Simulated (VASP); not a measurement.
# Ba2HN (C2) in VASP: notebook

The runs below take Ba2HN through single point, with LDA.

Program: VASP 6.6.1. These are calculated values, not measurements. Logs are shortened: lines on timing, memory, paths and dates and some standing lists are left out, and cuts for length are marked.

### 1 The cell of the first run

The structure is monoclinic, space group C2 (No. 5). The conventional cell has a = 6.973 Å, b = 4.026 Å, c = 7.216 Å, α = 90.00°, β = 108.79°, γ = 90.00°. Within 3.4 Å of Ba (site symmetry 1) lie 3 N at 2.55 to 3.01 Å and 3 H at 2.84 to 3.20 Å. Within 3.7 Å of H (site symmetry 2) lie 6 Ba at 2.84 to 3.20 Å. N (site symmetry 2) has 6 Ba at 2.55 to 3.01 Å within 3.4 Å.

### 2 Single point, LDA (atoms displaced along a vibrational mode)

INCAR

```
SYSTEM = Ba2HN
  PREC = Accurate
  ENCUT = 520
  EDIFF = 1E-6
  ISMEAR = 0
  SIGMA = 0.05
  LREAL = .FALSE.
  LASPH = .TRUE.
  NELM = 100
  ALGO = Normal
  ISIF = 2
  LWAVE = .FALSE.
  LCHARG = .FALSE.
  NBANDS = 21
```

KPOINTS

```
Automatic mesh
0
G
  9 9 9
  0 0 0
```

POSCAR

```
Ba2HN
1.0
    2.0130003733      1.1622063074      6.8310000000
   -2.0130003733      1.1622063074      6.8310000000
    0.0000000000     -2.3244126148      6.8310000000
Ba H N
2 1 1
Direct
    0.2360069780      0.2440730220      0.2400400000
    0.7559269780      0.7639930220      0.7599600000
    0.0634376220     -0.0634376220      0.0000000000
    0.5745156345      0.4254843655      0.5000000000
```

Potentials or basis: VASP PAW LDA potentials, release 64 (Ba_sv, H, N).

Command:

```sh
$ cat potpaw_LDA.64/Ba_sv/POTCAR potpaw_LDA.64/H/POTCAR potpaw_LDA.64/N/POTCAR > POTCAR
$ mpirun -np 1 vasp_std > vasp.out
```

OUTCAR:

```text
SYSTEM = Ba2HN
   PREC = Accurate
   ENCUT = 520
   EDIFF = 1E-6
   ISMEAR = 0
   LREAL = .FALSE.
   LASPH = .TRUE.
   NELM = 100
   ISIF = 2

 ion  position               nearest neighbor table
   1  0.236  0.244  0.240-   4 2.55   4 2.79   4 3.01   2 3.80   2 3.80   2 3.80   2 4.47   2 4.47
                             2 4.47
   2  0.756  0.764  0.760-   4 2.55   4 2.79   4 3.01   1 3.80   1 3.80   1 3.80   1 4.47   1 4.47
                             1 4.47
   3  0.063  0.937  0.000-
   4  0.575  0.425  0.500-   1 2.55   2 2.55   2 2.79   1 2.79   1 3.01   2 3.01

  LATTYP: Found a trigonal (rhomboedric) cell.
 ALAT       =     7.2156396116
 COS(alpha) =     0.8443432213

  Lattice vectors:

 A1 = (   2.0130003733,   1.1622063074,   6.8310000000)
 A2 = (  -2.0130003733,   1.1622063074,   6.8310000000)
 A3 = (   0.0000000000,  -2.3244126148,   6.8310000000)

Analysis of symmetry for initial positions (statically):
=====================================================================
 Subroutine PRICEL returns:
 Original cell was already a primitive cell.

 Routine SETGRP: Setting up the symmetry group for a
 trigonal (rhombohedral) supercell.

 Subroutine GETGRP returns: Found  2 space group operations
 (whereof  2 operations were pure point group operations)
 out of a pool of 12 trial point group operations.

The static configuration has the point symmetry C_2 .

Analysis of symmetry for dynamics (positions and initial velocities):
=====================================================================
 Subroutine PRICEL returns:
 Original cell was already a primitive cell.

 Routine SETGRP: Setting up the symmetry group for a
 trigonal (rhombohedral) supercell.

 Subroutine GETGRP returns: Found  2 space group operations
 (whereof  2 operations were pure point group operations)
 out of a pool of 12 trial point group operations.

The dynamic configuration has the point symmetry C_2 .

 Subroutine INISYM returns: Found  2 space group operations
 (whereof  2 operations are pure point group operations),
 and found     1 'primitive' translations

----------------------------------------------------------------------------------------

                                     Primitive cell

  volume of cell :      95.8876

  direct lattice vectors                    reciprocal lattice vectors
     2.013000373  1.162206307  6.831000000     0.248385448  0.143405405  0.048797150
    -2.013000373  1.162206307  6.831000000    -0.248385448  0.143405405  0.048797150
     0.000000000 -2.324412615  6.831000000     0.000000000 -0.286810811  0.048797150

  length of vectors
     7.215639612  7.215639612  7.215639612     0.290932300  0.290932300  0.290932300

  position of ions in fractional coordinates (direct lattice)
     0.236006978  0.244073022  0.240040000
     0.755926978  0.763993022  0.759960000
     0.063437622  0.936562378  0.000000000
     0.574515635  0.425484365  0.500000000

  ion indices of the primitive-cell ions
   primitive index   ion index
                 1           1
                 2           2
                 3           3
                 4           4

----------------------------------------------------------------------------------------

 KPOINTS: Automatic mesh

Automatic generation of k-mesh.
 Grid dimensions read from file:
 generate k-points for:    9    9    9

 Generating k-lattice:

  Cartesian coordinates                     Fractional coordinates (reciprocal lattice)
     0.027598383  0.015933934  0.005421906     0.111111111 -0.000000000  0.000000000
    -0.027598383  0.015933934  0.005421906    -0.000000000  0.111111111  0.000000000
     0.000000000 -0.031867868  0.005421906     0.000000000  0.000000000  0.111111111

  Length of vectors
     0.032325811  0.032325811  0.032325811

  Shift w.r.t. Gamma in fractional coordinates (k-lattice)
     0.000000000  0.000000000  0.000000000

 Subroutine IBZKPT returns following result:
 ===========================================

 Found    205 irreducible k-points:

 Following reciprocal coordinates:
            Coordinates               Weight
  0.000000  0.000000  0.000000      1.000000
  0.111111 -0.000000  0.000000      4.000000
  0.000000  0.000000  0.111111      2.000000
  0.222222 -0.000000 -0.000000      4.000000
 -0.000000 -0.000000  0.222222      2.000000
  0.333333 -0.000000  0.000000      4.000000
[... 16 lines left out ...]
  0.111111 -0.000000 -0.444444      4.000000
 -0.333333  0.111111 -0.000000      4.000000
 [... further k-points ...]
   k-points           NKPTS =    205   k-points in BZ     NKDIM =    205   number of bands    NBANDS=     21
   number of dos      NEDOS =    301   number of ions     NIONS =      4
   total plane-waves  NPLWV = 157464
   dimension x,y,z NGX =    54 NGY =   54 NGZ =   54
   dimension x,y,z NGXF=   108 NGYF=  108 NGZF=  108
   ions per type =               2   1   1
   NGX,Y,Z   is equivalent  to a cutoff of  12.44, 12.44, 12.44 a.u.
   NGXF,Y,Z  is equivalent  to a cutoff of  24.88, 24.88, 24.88 a.u.
 SYSTEM =  Ba2HN
   PREC   = accura    normal or accurate (medium, high low for compatibility)
   ISTART =      0    job   : 0-new  1-cont  2-samecut
   ICHARG =      2    charge: 1-file 2-atom 10-const
   ISPIN  =      1    spin polarized calculation?
   LNONCOLLINEAR =      F non collinear calculations
   LSORBIT =      F    spin-orbit coupling
   LASPH  =      T    aspherical Exc in radial PAW
   ENCUT  =  520.0 eV  38.22 Ry    6.18 a.u.  13.42 13.42 13.42*2*pi/ulx,y,z
   NELM   =    100;   NELMIN=  2; NELMDL= -5     # of ELM steps
   EDIFF  = 0.1E-05   stopping-criterion for ELM
   LREAL  =      F    real-space projection
   EDIFFG = 0.1E-04   stopping-criterion for IOM
   NSW    =      0    number of steps for IOM
   IBRION =     -1    ionic relax: 0-MD 1-quasi-New 2-CG
   NFREE  =      0    steps in history (QN), initial steepest desc. (CG)
   ISIF   =      2    stress and relaxation
   ISYM   =      2    0-nonsym 1-usesym 2-fastsym
   POTIM  = 0.5000    time-step for ionic-motion
   TEBEG  =    0.0;   TEEND  =   0.0 temperature during run
   PSTRESS=    0.0 pullay stress
   NELECT =      26.0000    total number of electrons
   NUPDOWN=      -1.0000    fix difference up-down
   EMIN   =  10.00;   EMAX   =-10.00  energy-range for DOS
   EFERMI =   0.00;   METHOD = LEGACY
   ISMEAR =     0;   SIGMA  =   0.05  broadening in eV -4-tet -1-fermi 0-gaus
   EFERMI_NEDOS =   21; number of points for ismear=-14 and -15
   IALGO  =     38    algorithm
   IMIX   =      4    mixing-type and parameters
     AMIX     =   0.40;   BMIX     =  1.00
     AMIX_MAG =   1.60;   BMIX_MAG =  1.00
  volume/ion in A,a.u.               =      23.97       161.77
  Fermi-wavevector in a.u.,A,eV,Ry     =   1.059608  2.002368 15.276190  1.122768
  Thomas-Fermi vector in A             =   2.194959
   LORBIT       =      0    0 simple, 1 ext, 2 COOP (PROOUT), +10 PAW based schemes
   GGA     = CA    functional components
   LHFCALC =     F    Hartree Fock is set to
   AEXX    =    0.0000 exact exchange contribution
   IVDW    =     0    specifies the selected vdW correction
   LEPSILON=     F    determine dielectric tensor
   LRPA    =     F    only Hartree local field effects (RPA)
 non-spin polarized calculation
 Gauss-broadening in eV      SIGMA  =   0.05
  energy-cutoff  :      520.00
  volume of cell :       95.89
 maximum number of plane-waves:      2609
 NGX is ok and might be reduce to    54
   NGX = 27   NGY = 27   NGZ = 27

 number of electron      26.0000000 magnetization

 Free energy of the ion-electron system (eV)
  ---------------------------------------------------
  ext. energy  EPLUGINS =         0.00000000
  ---------------------------------------------------
  free energy    TOTEN  =       -19.24615086 eV

  energy without entropy =      -19.24615086  energy(sigma->0) =      -19.24615086

 E-fermi :   1.9664     XC(G=0):  -9.1642

 val. band max:        1.6521686288   @ k =   0.1111  -0.0000  -0.4444
 cond. band min:       2.7968606144   @ k =   0.4444  -0.1111   0.4444
 fundamental gap:      1.1446919856
 Fermi energy:         1.9663761002

 k-point     1 :       0.0000    0.0000    0.0000
  band No.  band energies     occupation
      1     -25.1146      2.00000
      2     -24.9302      2.00000
      3     -11.7367      2.00000
      4      -9.9431      2.00000
      5      -9.9308      2.00000
      6      -9.8464      2.00000
[... 13 lines left out ...]
     20       6.9343      0.00000
     21       7.5288      0.00000

 k-point     2 :       0.1111   -0.0000    0.0000
  band No.  band energies     occupation
      1     -25.0965      2.00000
      2     -24.9225      2.00000
      3     -11.6996      2.00000
      4     -10.1131      2.00000
      5     -10.0054      2.00000
      6      -9.9717      2.00000
[... 13 lines left out ...]
     20       6.9608      0.00000
     21       7.7376      0.00000

 k-point     3 :       0.0000    0.0000    0.1111
  band No.  band energies     occupation
      1     -25.0964      2.00000
      2     -24.9225      2.00000
      3     -11.7007      2.00000
      4     -10.1130      2.00000
      5      -9.9995      2.00000
      6      -9.9692      2.00000
[... 13 lines left out ...]
     20       7.0968      0.00000
     21       7.7853      0.00000
[... 457 lines left out ...]
 k-point    23 :       0.1111   -0.0000   -0.4444
  band No.  band energies     occupation
      1     -24.9231      2.00000
      2     -24.8893      2.00000
      3     -11.7786      2.00000
      4     -10.8729      2.00000
      5     -10.4303      2.00000
      6     -10.3476      2.00000
[... 13 lines left out ...]
     20       8.0667      0.00000
     21       8.8932      0.00000

 k-point    24 :      -0.3333    0.1111   -0.0000
  band No.  band energies     occupation
      1     -24.9566      2.00000
      2     -24.8822      2.00000
      3     -11.7014      2.00000
      4     -10.8172      2.00000
      5     -10.4968      2.00000
      6     -10.2694      2.00000
[... 13 lines left out ...]
     20       7.9583      0.00000
     21       8.6452      0.00000

 [... further k-points ...]
[... 5 lines left out ...]
  --------------------------------------------------------------------------------------
  -------------------------------------------------------------------------------------
  Total       -0.7423984     -1.2495200     -0.5600471      0.0000000      0.6610052      0.0000000
  in kB      -12.4046644    -20.8781091     -9.3577732      0.0000000     11.0446719      0.0000000
  external PRESSURE =     -14.2135155 kB  Pullay stress =       0.0000000 kB

 VOLUME and BASIS-vectors are now :
 -----------------------------------------------------------------------------
  energy-cutoff  :      520.00
  volume of cell :       95.89
      direct lattice vectors                 reciprocal lattice vectors
     2.013000373  1.162206307  6.831000000     0.248385448  0.143405405  0.048797150
    -2.013000373  1.162206307  6.831000000    -0.248385448  0.143405405  0.048797150
     0.000000000 -2.324412615  6.831000000     0.000000000 -0.286810811  0.048797150

 POSITION                                       TOTAL-FORCE (eV/Angst)
 -----------------------------------------------------------------------------------
     -0.01624      0.00000      4.91914         0.223176      0.139103      0.067324
     -0.01624      0.00000     15.57386         0.223176     -0.139103     -0.067324
     -1.75760      1.16221      6.83100        -0.024884      0.000000      0.000000
      0.30000      0.00000     10.24650        -0.421467     -0.000000      0.000000
 -----------------------------------------------------------------------------------
    total drift:                                0.000725      0.000000     -0.000000

  FREE ENERGIE OF THE ION-ELECTRON SYSTEM (eV)
  ---------------------------------------------------
  free  energy   TOTEN  =       -19.2461508576 eV

  energy  without entropy=      -19.2461508576  energy(sigma->0) =      -19.24615086
```

It took 17 min on 1 thread of Intel Xeon Platinum 8488C (Sapphire Rapids), shared host; peak memory 0.59 GiB.

Results:

- Free energy: -19.2462 eV
- Pressure: -1.4 GPa
- Largest force: 0.421 eV/Å
- Band gap on the k mesh: 1.14 eV (least direct gap 1.34 eV)

Forces in eV/Å, atoms in the order of the input:
```
Ba   0.223  0.139  0.067
Ba   0.223 -0.139 -0.067
H   -0.025  0.000  0.000
N   -0.421  0.000  0.000
```

Stress tensor (GPa, compression positive):
```
-1.24  0.00  0.00
 0.00 -2.09  1.10
 0.00  1.10 -0.94
```

Caveat: the cell differs from its parent crystal (atoms displaced along a vibrational mode); spin-orbit coupling is left out, which moves the levels of the heavy elements.

### 3 Single point, LDA (atoms displaced along a vibrational mode)

INCAR

```
PREC = Accurate
ENCUT = 520
EDIFF = 1E-6
ISMEAR = 0
SIGMA = 0.05
LREAL = F
LASPH = T
NELM = 100
ALGO = Normal
ISIF = 2
LWAVE = F
LCHARG = T
GGA = CA
LELF = T
LVHAR = T
NBANDS = 21
```

KPOINTS

```
regular mesh
0
Gamma
  9 9 9
```

POSCAR

```
Ba2HN
1.0
    2.0130003733      1.1622063074      6.8310000000
   -2.0130003733      1.1622063074      6.8310000000
    0.0000000000     -2.3244126148      6.8310000000
Ba H N
2 1 1
Direct
    0.2454173626      0.2346626374      0.2400400000
    0.7653373626      0.7545826374      0.7599600000
   -0.0845834960      0.0845834960      0.0000000000
    0.4006458207      0.5993541793      0.5000000000
```

Potentials or basis: VASP PAW LDA potentials, release 64 (Ba_sv, H, N).

Command:

```sh
$ cat potpaw_LDA.64/Ba_sv/POTCAR potpaw_LDA.64/H/POTCAR potpaw_LDA.64/N/POTCAR > POTCAR
$ mpirun -np 1 vasp_std > vasp.out
```

OUTCAR:

```text
PREC = Accurate
   ENCUT = 520
   EDIFF = 1E-6
   ISMEAR = 0
   LREAL = F
   LASPH = T
   NELM = 100
   ISIF = 2
   GGA = CA

 ion  position               nearest neighbor table
   1  0.245  0.235  0.240-   4 2.48   3 2.78   4 2.80   4 3.09   2 3.80   2 3.80   2 3.80   2 4.47
                             2 4.47   2 4.47
   2  0.765  0.755  0.760-   4 2.48   3 2.78   4 2.80   4 3.09   1 3.80   1 3.80   1 3.80   1 4.47
                             1 4.47   1 4.47
   3  0.915  0.085  0.000-   2 2.78   1 2.78
   4  0.401  0.599  0.500-   1 2.48   2 2.48   2 2.80   1 2.80   2 3.09   1 3.09

  LATTYP: Found a trigonal (rhomboedric) cell.
 ALAT       =     7.2156396116
 COS(alpha) =     0.8443432213

  Lattice vectors:

 A1 = (   2.0130003733,   1.1622063074,   6.8310000000)
 A2 = (  -2.0130003733,   1.1622063074,   6.8310000000)
 A3 = (   0.0000000000,  -2.3244126148,   6.8310000000)

Analysis of symmetry for initial positions (statically):
=====================================================================
[... 170 lines left out ...]
  ---------------------------------------------------
  ext. energy  EPLUGINS =         0.00000000
  ---------------------------------------------------
  free energy    TOTEN  =       -19.18020268 eV

  energy without entropy =      -19.18020268  energy(sigma->0) =      -19.18020268

 E-fermi :   1.9425     XC(G=0):  -9.1557

 val. band max:        1.6264949404   @ k =   0.1111  -0.0000  -0.4444
 cond. band min:       2.8178916706   @ k =   0.4444  -0.1111   0.4444
 fundamental gap:      1.1913967302
 Fermi energy:         1.9424892058

 k-point     1 :       0.0000    0.0000    0.0000
  band No.  band energies     occupation
      1     -25.1044      2.00000
      2     -24.9155      2.00000
      3     -11.8271      2.00000
      4      -9.9574      2.00000
      5      -9.9412      2.00000
      6      -9.8742      2.00000
[... 565 lines left out ...]
     20       7.9421      0.00000
     21       8.6679      0.00000

 [... further k-points ...]
[... 5 lines left out ...]
  --------------------------------------------------------------------------------------
  -------------------------------------------------------------------------------------
  Total       -0.2169866     -1.0485307     -0.0576593      0.0000000      1.1629191      0.0000000
  in kB       -3.6256088    -17.5197982     -0.9634241      0.0000000     19.4311042      0.0000000
  external PRESSURE =      -7.3696104 kB  Pullay stress =       0.0000000 kB

 VOLUME and BASIS-vectors are now :
 -----------------------------------------------------------------------------
  energy-cutoff  :      520.00
  volume of cell :       95.89
      direct lattice vectors                 reciprocal lattice vectors
     2.013000373  1.162206307  6.831000000     0.248385448  0.143405405  0.048797150
    -2.013000373  1.162206307  6.831000000    -0.248385448  0.143405405  0.048797150
     0.000000000 -2.324412615  6.831000000     0.000000000 -0.286810811  0.048797150

 POSITION                                       TOTAL-FORCE (eV/Angst)
 -----------------------------------------------------------------------------------
      0.02165      0.00000      4.91914        -0.419856      0.249591      0.240747
      0.02165      0.00000     15.57386        -0.419856     -0.249591     -0.240747
      1.67247      1.16221      6.83100         0.066503     -0.000000     -0.000000
     -0.40000      0.00000     10.24650         0.773210     -0.000000      0.000000
 -----------------------------------------------------------------------------------
    total drift:                                0.000140      0.000000      0.000000

  FREE ENERGIE OF THE ION-ELECTRON SYSTEM (eV)
  ---------------------------------------------------
  free  energy   TOTEN  =       -19.1802026778 eV

  energy  without entropy=      -19.1802026778  energy(sigma->0) =      -19.18020268
```

stdout:

```text
POSCAR found type information on POSCAR BaH N
 POSCAR found :  3 types and       4 ions
 scaLAPACK will be used
 LDA part: xc-table for (Slater(with rela. corr.)+CA(PZ))
 , standard interpolation
 POSCAR, INCAR and KPOINTS ok, starting setup
 FFT: planning ... GRIDC
 FFT: planning ... GRID_SOFT
 FFT: planning ... GRID
 WAVECAR not read
 entering main loop
```

It took 18 min on 1 thread of Intel Xeon Platinum 8488C (Sapphire Rapids), shared host; peak memory 0.58 GiB.

What came out:

```yaml
Free_energy: -19.1802 eV
Pressure: -0.7 GPa
Largest_force: 0.773 eV/Å
Band_gap_on_the_k_mesh: 1.19 eV (least direct gap 1.38 eV)
```

Forces in eV/Å, atoms in the order of the input:
```
Ba  -0.420  0.250  0.241
Ba  -0.420 -0.250 -0.241
H    0.067  0.000  0.000
N    0.773  0.000  0.000
```

Stress tensor (GPa, compression positive):
```
-0.36  0.00  0.00
 0.00 -1.75  1.94
 0.00  1.94 -0.10
```

Caveat: the cell differs from its parent crystal (atoms displaced along a vibrational mode); spin-orbit coupling is left out, which moves the levels of the heavy elements.
